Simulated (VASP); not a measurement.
# FeBr3 (Fm-3m) in VASP: notebook

FeBr3 is run at these levels: PBE; tasks: single point, relaxation of cell and atoms.

All numbers are computed with VASP 6.6.1; they aren't measurements. Logs are shortened: lines on timing, memory, paths and dates and some standing lists are left out, and cuts for length are marked.

### 1 The cell of the first run

The structure is cubic, space group Fm-3m (No. 225). Conventional cell: a = 7.217 Å, b = 7.217 Å, c = 7.217 Å, α = 90.00°, β = 90.00°, γ = 90.00°. Fe (site symmetry m-3m) has 14 Br at 3.12 to 3.61 Å within 4.1 Å. Br (site symmetry -43m) has 4 Fe at 3.12 Å and 10 Br at 3.12 to 3.61 Å within 4.1 Å. Br (site symmetry m-3m) has 8 Br at 3.12 Å and 6 Fe at 3.61 Å within 4.1 Å.

The cell was generated, and may not be a known phase.

### 2 Single point, PBE, collinear spin, ferromagnetic start

INCAR reads:

```
SYSTEM = FeBr3
  PREC = Accurate
  ENCUT = 520
  EDIFF = 1E-7
  ISMEAR = 0
  SIGMA = 0.1
  LREAL = .False.
  LASPH = .True.
  NELM = 150
  ALGO = Normal
  ISIF = 2
  LWAVE = .False.
  LCHARG = .False.
  ISPIN = 2
  MAGMOM = 4.05 0.43 0.43 0.43
  LORBIT = 11
  LMAXMIX = 4
  GGA = PE
  NBANDS = 26
```

KPOINTS reads:

```
Automatic mesh
0
Gamma
  12 12 12
  0 0 0
```

POSCAR reads:

```
FeBr3
1.0
    0.0000000000      3.6082673118      3.6082673118
    3.6082673118      0.0000000000      3.6082673118
    3.6082673118      3.6082673118      0.0000000000
Fe Br
1 3
Direct
    0.0000000000      0.0000000000      0.0000000000
    0.2500000000      0.2500000000      0.2500000000
    0.7500000000      0.7500000000      0.7500000000
    0.5000000000      0.5000000000      0.5000000000
```

Potentials or basis: VASP PAW PBE potentials, release 64 (Fe, Br).

Run with:

```
cat potpaw_PBE.64/Fe/POTCAR potpaw_PBE.64/Br/POTCAR > POTCAR
mpirun -np 1 vasp_std > vasp.out
```

OUTCAR:

```text
SYSTEM = FeBr3
   PREC = Accurate
   ENCUT = 520
   EDIFF = 1E-7
   ISMEAR = 0
   LREAL = .False.
   LASPH = .True.
   NELM = 150
   ISIF = 2
   ISPIN = 2
   LORBIT = 11
   GGA = PE

 ion  position               nearest neighbor table
   1  0.000  0.000  0.000-
   2  0.250  0.250  0.250-
   3  0.750  0.750  0.750-
   4  0.500  0.500  0.500-

  LATTYP: Found a face centered cubic cell.
 ALAT       =     7.2165346236

  Lattice vectors:

 A1 = (   0.0000000000,   3.6082673118,   3.6082673118)
 A2 = (   3.6082673118,   0.0000000000,   3.6082673118)
 A3 = (   3.6082673118,   3.6082673118,   0.0000000000)

Analysis of symmetry for initial positions (statically):
=====================================================================
 Subroutine PRICEL returns:
 Original cell was already a primitive cell.

 Routine SETGRP: Setting up the symmetry group for a
 face centered cubic supercell.

 Subroutine GETGRP returns: Found 48 space group operations
 (whereof 48 operations were pure point group operations)
 out of a pool of 48 trial point group operations.

The static configuration has the point symmetry O_h .

Analysis of symmetry for dynamics (positions and initial velocities):
=====================================================================
 Subroutine PRICEL returns:
 Original cell was already a primitive cell.

 Routine SETGRP: Setting up the symmetry group for a
 face centered cubic supercell.

 Subroutine GETGRP returns: Found 48 space group operations
 (whereof 48 operations were pure point group operations)
 out of a pool of 48 trial point group operations.

The dynamic configuration has the point symmetry O_h .

Analysis of structural, dynamic, and magnetic symmetry:
=====================================================================
 Subroutine PRICEL returns:
 Original cell was already a primitive cell.

 Routine SETGRP: Setting up the symmetry group for a
 face centered cubic supercell.

 Subroutine GETGRP returns: Found 48 space group operations
 (whereof 48 operations were pure point group operations)
 out of a pool of 48 trial point group operations.

The overall configuration has the point symmetry O_h .

 Subroutine INISYM returns: Found 48 space group operations
 (whereof 48 operations are pure point group operations),
 and found     1 'primitive' translations

----------------------------------------------------------------------------------------

                                     Primitive cell

  volume of cell :      93.9563

  direct lattice vectors                    reciprocal lattice vectors
     0.000000000  3.608267312  3.608267312    -0.138570665  0.138570665  0.138570665
     3.608267312  0.000000000  3.608267312     0.138570665 -0.138570665  0.138570665
     3.608267312  3.608267312  0.000000000     0.138570665  0.138570665 -0.138570665

  length of vectors
     5.102860569  5.102860569  5.102860569     0.240011432  0.240011432  0.240011432

  position of ions in fractional coordinates (direct lattice)
     0.000000000  0.000000000  0.000000000
     0.250000000  0.250000000  0.250000000
     0.750000000  0.750000000  0.750000000
     0.500000000  0.500000000  0.500000000

  ion indices of the primitive-cell ions
   primitive index   ion index
                 1           1
                 2           2
                 3           3
                 4           4

----------------------------------------------------------------------------------------

 KPOINTS: Automatic mesh

Automatic generation of k-mesh.
 Grid dimensions read from file:
 generate k-points for:   12   12   12

 Generating k-lattice:

  Cartesian coordinates                     Fractional coordinates (reciprocal lattice)
    -0.011547555  0.011547555  0.011547555     0.083333333  0.000000000  0.000000000
     0.011547555 -0.011547555  0.011547555     0.000000000  0.083333333  0.000000000
     0.011547555  0.011547555 -0.011547555     0.000000000  0.000000000  0.083333333

  Length of vectors
     0.020000953  0.020000953  0.020000953

  Shift w.r.t. Gamma in fractional coordinates (k-lattice)
     0.000000000  0.000000000  0.000000000

 Subroutine IBZKPT returns following result:
 ===========================================

 Found     72 irreducible k-points:

 Following reciprocal coordinates:
            Coordinates               Weight
  0.000000  0.000000  0.000000      1.000000
  0.083333  0.000000  0.000000      8.000000
  0.166667  0.000000  0.000000      8.000000
  0.250000  0.000000  0.000000      8.000000
  0.333333  0.000000  0.000000      8.000000
  0.416667  0.000000  0.000000      8.000000
[... 16 lines left out ...]
  0.500000  0.166667  0.000000     24.000000
 -0.416667  0.166667  0.000000     24.000000
 [... further k-points ...]
   k-points           NKPTS =     72   k-points in BZ     NKDIM =     72   number of bands    NBANDS=     26
   number of dos      NEDOS =    301   number of ions     NIONS =      4
   total plane-waves  NPLWV =  64000
   dimension x,y,z NGX =    40 NGY =   40 NGZ =   40
   dimension x,y,z NGXF=    80 NGYF=   80 NGZF=   80
   ions per type =               1   3
   NGX,Y,Z   is equivalent  to a cutoff of  13.03, 13.03, 13.03 a.u.
   NGXF,Y,Z  is equivalent  to a cutoff of  26.06, 26.06, 26.06 a.u.
 SYSTEM =  FeBr3
   PREC   = accura    normal or accurate (medium, high low for compatibility)
   ISTART =      0    job   : 0-new  1-cont  2-samecut
   ICHARG =      2    charge: 1-file 2-atom 10-const
   ISPIN  =      2    spin polarized calculation?
   LNONCOLLINEAR =      F non collinear calculations
   LSORBIT =      F    spin-orbit coupling
   LASPH  =      T    aspherical Exc in radial PAW
   ENCUT  =  520.0 eV  38.22 Ry    6.18 a.u.   9.49  9.49  9.49*2*pi/ulx,y,z
   NELM   =    150;   NELMIN=  2; NELMDL= -5     # of ELM steps
   EDIFF  = 0.1E-06   stopping-criterion for ELM
   LREAL  =      F    real-space projection
   EDIFFG = 0.1E-05   stopping-criterion for IOM
   NSW    =      0    number of steps for IOM
   IBRION =     -1    ionic relax: 0-MD 1-quasi-New 2-CG
   NFREE  =      0    steps in history (QN), initial steepest desc. (CG)
   ISIF   =      2    stress and relaxation
   ISYM   =      2    0-nonsym 1-usesym 2-fastsym
   POTIM  = 0.5000    time-step for ionic-motion
   TEBEG  =    0.0;   TEEND  =   0.0 temperature during run
   PSTRESS=    0.0 pullay stress
   NELECT =      29.0000    total number of electrons
   NUPDOWN=      -1.0000    fix difference up-down
   EMIN   =  10.00;   EMAX   =-10.00  energy-range for DOS
   EFERMI =   0.00;   METHOD = LEGACY
   ISMEAR =     0;   SIGMA  =   0.10  broadening in eV -4-tet -1-fermi 0-gaus
   EFERMI_NEDOS =   21; number of points for ismear=-14 and -15
   IALGO  =     38    algorithm
   IMIX   =      4    mixing-type and parameters
     AMIX     =   0.40;   BMIX     =  1.00
     AMIX_MAG =   1.60;   BMIX_MAG =  1.00
  volume/ion in A,a.u.               =      23.49       158.51
  Fermi-wavevector in a.u.,A,eV,Ry     =   1.106366  2.090728 16.654151  1.224046
  Thomas-Fermi vector in A             =   2.242866
   LORBIT       =     11    0 simple, 1 ext, 2 COOP (PROOUT), +10 PAW based schemes
   GGA     = PE    functional components
   LHFCALC =     F    Hartree Fock is set to
   AEXX    =    0.0000 exact exchange contribution
   IVDW    =     0    specifies the selected vdW correction
   LEPSILON=     F    determine dielectric tensor
   LRPA    =     F    only Hartree local field effects (RPA)
 spin polarized calculation
 Gauss-broadening in eV      SIGMA  =   0.10
  energy-cutoff  :      520.00
  volume of cell :       93.96
 maximum number of plane-waves:      2637
 NGX is ok and might be reduce to    40
   NGX = 19   NGY = 19   NGZ = 19

 number of electron      29.0000006 magnetization       4.9312836

 Free energy of the ion-electron system (eV)
  ---------------------------------------------------
  ext. energy  EPLUGINS =         0.00000000
  ---------------------------------------------------
  free energy    TOTEN  =       -11.03127470 eV

  energy without entropy =      -11.01372852  energy(sigma->0) =      -11.02250161

 E-fermi :   2.7381     XC(G=0):  -9.7030

 val. band max:        2.7160442930   @ k =  -0.3333   0.1667   0.0000
 cond. band min:       2.7417816759   @ k =   0.5000   0.4167   0.0833
 fundamental gap:      0.0257373828
 Fermi energy:         2.7380574053

 spin component 1

 k-point     1 :       0.0000    0.0000    0.0000
  band No.  band energies     occupation
      1     -13.0426      1.00000
      2     -11.3741      1.00000
      3     -10.5590      1.00000
      4      -1.5059      1.00000
      5      -1.5059      1.00000
      6      -1.5059      1.00000
[... 18 lines left out ...]
     25      15.5362      0.00000
     26      15.5362      0.00000

 k-point     2 :       0.0833    0.0000    0.0000
  band No.  band energies     occupation
      1     -13.0122      1.00000
      2     -11.3908      1.00000
      3     -10.5883      1.00000
      4      -1.5525      1.00000
      5      -1.5137      1.00000
      6      -1.5137      1.00000
[... 18 lines left out ...]
     25      15.4149      0.00000
     26      15.4785      0.00000

 k-point     3 :       0.1667    0.0000    0.0000
  band No.  band energies     occupation
      1     -12.9231      1.00000
      2     -11.4408      1.00000
      3     -10.6709      1.00000
      4      -1.6054      1.00000
      5      -1.5453      1.00000
      6      -1.5453      1.00000
[... 572 lines left out ...]
 k-point    23 :       0.5000    0.1667    0.0000
  band No.  band energies     occupation
      1     -12.2619      1.00000
      2     -11.8353      1.00000
      3     -11.1339      1.00000
      4      -2.1031      1.00000
      5      -1.8966      1.00000
      6      -1.4910      1.00000
[... 18 lines left out ...]
     25      13.5607      0.00000
     26      13.9114      0.00000

 k-point    24 :      -0.4167    0.1667    0.0000
  band No.  band energies     occupation
      1     -12.2209      1.00000
      2     -11.8727      1.00000
      3     -11.1425      1.00000
      4      -2.1359      1.00000
      5      -1.8162      1.00000
      6      -1.5073      1.00000
[... 18 lines left out ...]
     25      13.3407      0.00000
     26      13.7381      0.00000

 [... further k-points ...]

 spin component 2

 k-point     1 :       0.0000    0.0000    0.0000
  band No.  band energies     occupation
      1     -12.7037      1.00000
      2     -11.0660      1.00000
      3     -10.1073      1.00000
      4      -0.6701      1.00000
      5      -0.6701      1.00000
      6      -0.6701      1.00000
[... 18 lines left out ...]
     25      15.7860      0.00000
     26      15.7860      0.00000

 k-point     2 :       0.0833    0.0000    0.0000
  band No.  band energies     occupation
      1     -12.6732      1.00000
      2     -11.0830      1.00000
      3     -10.1372      1.00000
      4      -0.8408      1.00000
      5      -0.7174      1.00000
      6      -0.7174      1.00000
[... 18 lines left out ...]
     25      15.6629      0.00000
     26      15.7731      0.00000

 k-point     3 :       0.1667    0.0000    0.0000
  band No.  band energies     occupation
      1     -12.5835      1.00000
      2     -11.1338      1.00000
      3     -10.2215      1.00000
      4      -1.0456      1.00000
      5      -0.8217      1.00000
      6      -0.8217      1.00000
[... 572 lines left out ...]
 k-point    23 :       0.5000    0.1667    0.0000
  band No.  band energies     occupation
      1     -11.9168      1.00000
      2     -11.5317      1.00000
      3     -10.6963      1.00000
      4      -1.7395      1.00000
      5      -1.4250      1.00000
      6      -0.8574      1.00000
[... 18 lines left out ...]
     25      13.8825      0.00000
     26      14.1921      0.00000

 k-point    24 :      -0.4167    0.1667    0.0000
  band No.  band energies     occupation
      1     -11.8720      1.00000
      2     -11.5726      1.00000
      3     -10.7055      1.00000
      4      -1.7668      1.00000
      5      -1.3100      1.00000
      6      -0.9354      1.00000
[... 18 lines left out ...]
     25      13.6753      0.00000
     26      13.9918      0.00000

 [... further k-points ...]

------------------------ aborting loop because EDIFF is reached ----------------------------------------

  FORCE on cell =-STRESS in cart. coord.  units (eV):
  Direction    XX          YY          ZZ          XY          YZ          ZX
  --------------------------------------------------------------------------------------
  -------------------------------------------------------------------------------------
  Total        0.0376611      0.0376611      0.0376611     -0.0000000      0.0000000     -0.0000000
  in kB        0.6422113      0.6422113      0.6422113     -0.0000000      0.0000000     -0.0000000
  external PRESSURE =       0.6422113 kB  Pullay stress =       0.0000000 kB

 VOLUME and BASIS-vectors are now :
 -----------------------------------------------------------------------------
  energy-cutoff  :      520.00
  volume of cell :       93.96
      direct lattice vectors                 reciprocal lattice vectors
     0.000000000  3.608267312  3.608267312    -0.138570665  0.138570665  0.138570665
     3.608267312  0.000000000  3.608267312     0.138570665 -0.138570665  0.138570665
     3.608267312  3.608267312  0.000000000     0.138570665  0.138570665 -0.138570665

 POSITION                                       TOTAL-FORCE (eV/Angst)
 -----------------------------------------------------------------------------------
      0.00000      0.00000      0.00000         0.000000      0.000000      0.000000
      1.80413      1.80413      1.80413         0.000000      0.000000      0.000000
      5.41240      5.41240      5.41240        -0.000000     -0.000000     -0.000000
      3.60827      3.60827      3.60827         0.000000      0.000000      0.000000
 -----------------------------------------------------------------------------------
    total drift:                               -0.000000      0.000000      0.000000

  FREE ENERGIE OF THE ION-ELECTRON SYSTEM (eV)
  ---------------------------------------------------
  free  energy   TOTEN  =       -11.0312746982 eV

  energy  without entropy=      -11.0137285168  energy(sigma->0) =      -11.02250161

 total charge

# of ion       s       p       d       tot
------------------------------------------
    1        0.207   0.117   5.963   6.287
    2        1.636   3.111   0.026   4.774
    3        1.636   3.111   0.026   4.774
    4        1.642   3.133   0.025   4.799
--------------------------------------------------
tot          5.121   9.472   6.041  20.634

 magnetization (x)

# of ion       s       p       d       tot
------------------------------------------
    1        0.030   0.010   3.530   3.571
    2        0.012   0.269   0.000   0.281
    3        0.012   0.269   0.000   0.281
    4        0.018   0.436   0.001   0.455
--------------------------------------------------
tot          0.073   0.984   3.532   4.589
```

Wall time 13 min (1 thread of Intel Xeon Platinum 8488C (Sapphire Rapids), shared host); peak memory 0.47 GiB.

What came out:

```
Free energy                                           : -11.0313 eV
Pressure                                              : 0.1 GPa
Net moment                                            : 4.93 μB per cell
Site moments                                          : Fe +3.57; Br +0.28, +0.46 (each value once) μB
Valence electrons inside the program's atomic spheres : Fe 6.29; Br 4.77, 4.80 (each value once)
```

Levels at points of the mesh, in eV from the Fermi level:
Spin up:
```csv
k point,band 13,band 14,band 15,band 16,band 17,band 18,band 19,band 20,band 21,band 22
"(0.00, 0.00, 0.00)",-2.26,-2.26,-1.03,-1.03,-1.03,0.51,6.22,6.22,6.22,6.25
"(0.50, 0.00, 0.00)",-2.89,-2.45,-0.48,-0.16,-0.16,2.30,5.33,5.33,6.63,9.95
"(0.50, 0.50, 0.00)",-1.20,-1.20,-1.12,-0.20,-0.20,1.93,5.93,7.22,7.22,7.71
```
Spin down:
| k point | band 10 | band 11 | band 12 | band 13 | band 14 | band 15 |
| --- | --- | --- | --- | --- | --- | --- |
| (0.00, 0.00, 0.00) | -0.68 | -0.68 | -0.68 | 0.16 | 0.16 | 0.36 |
| (0.50, 0.00, 0.00) | -0.76 | -0.76 | -0.31 | 0.16 | 0.47 | 0.47 |
| (0.50, 0.50, 0.00) | -0.82 | -0.14 | 0.24 | 0.24 | 0.24 | 0.26 |

Caveat: semilocal functionals often make such compounds metallic where correlation or magnetic order opens a gap, which also shifts bond lengths.

(Part 1 of 2 ends here.)
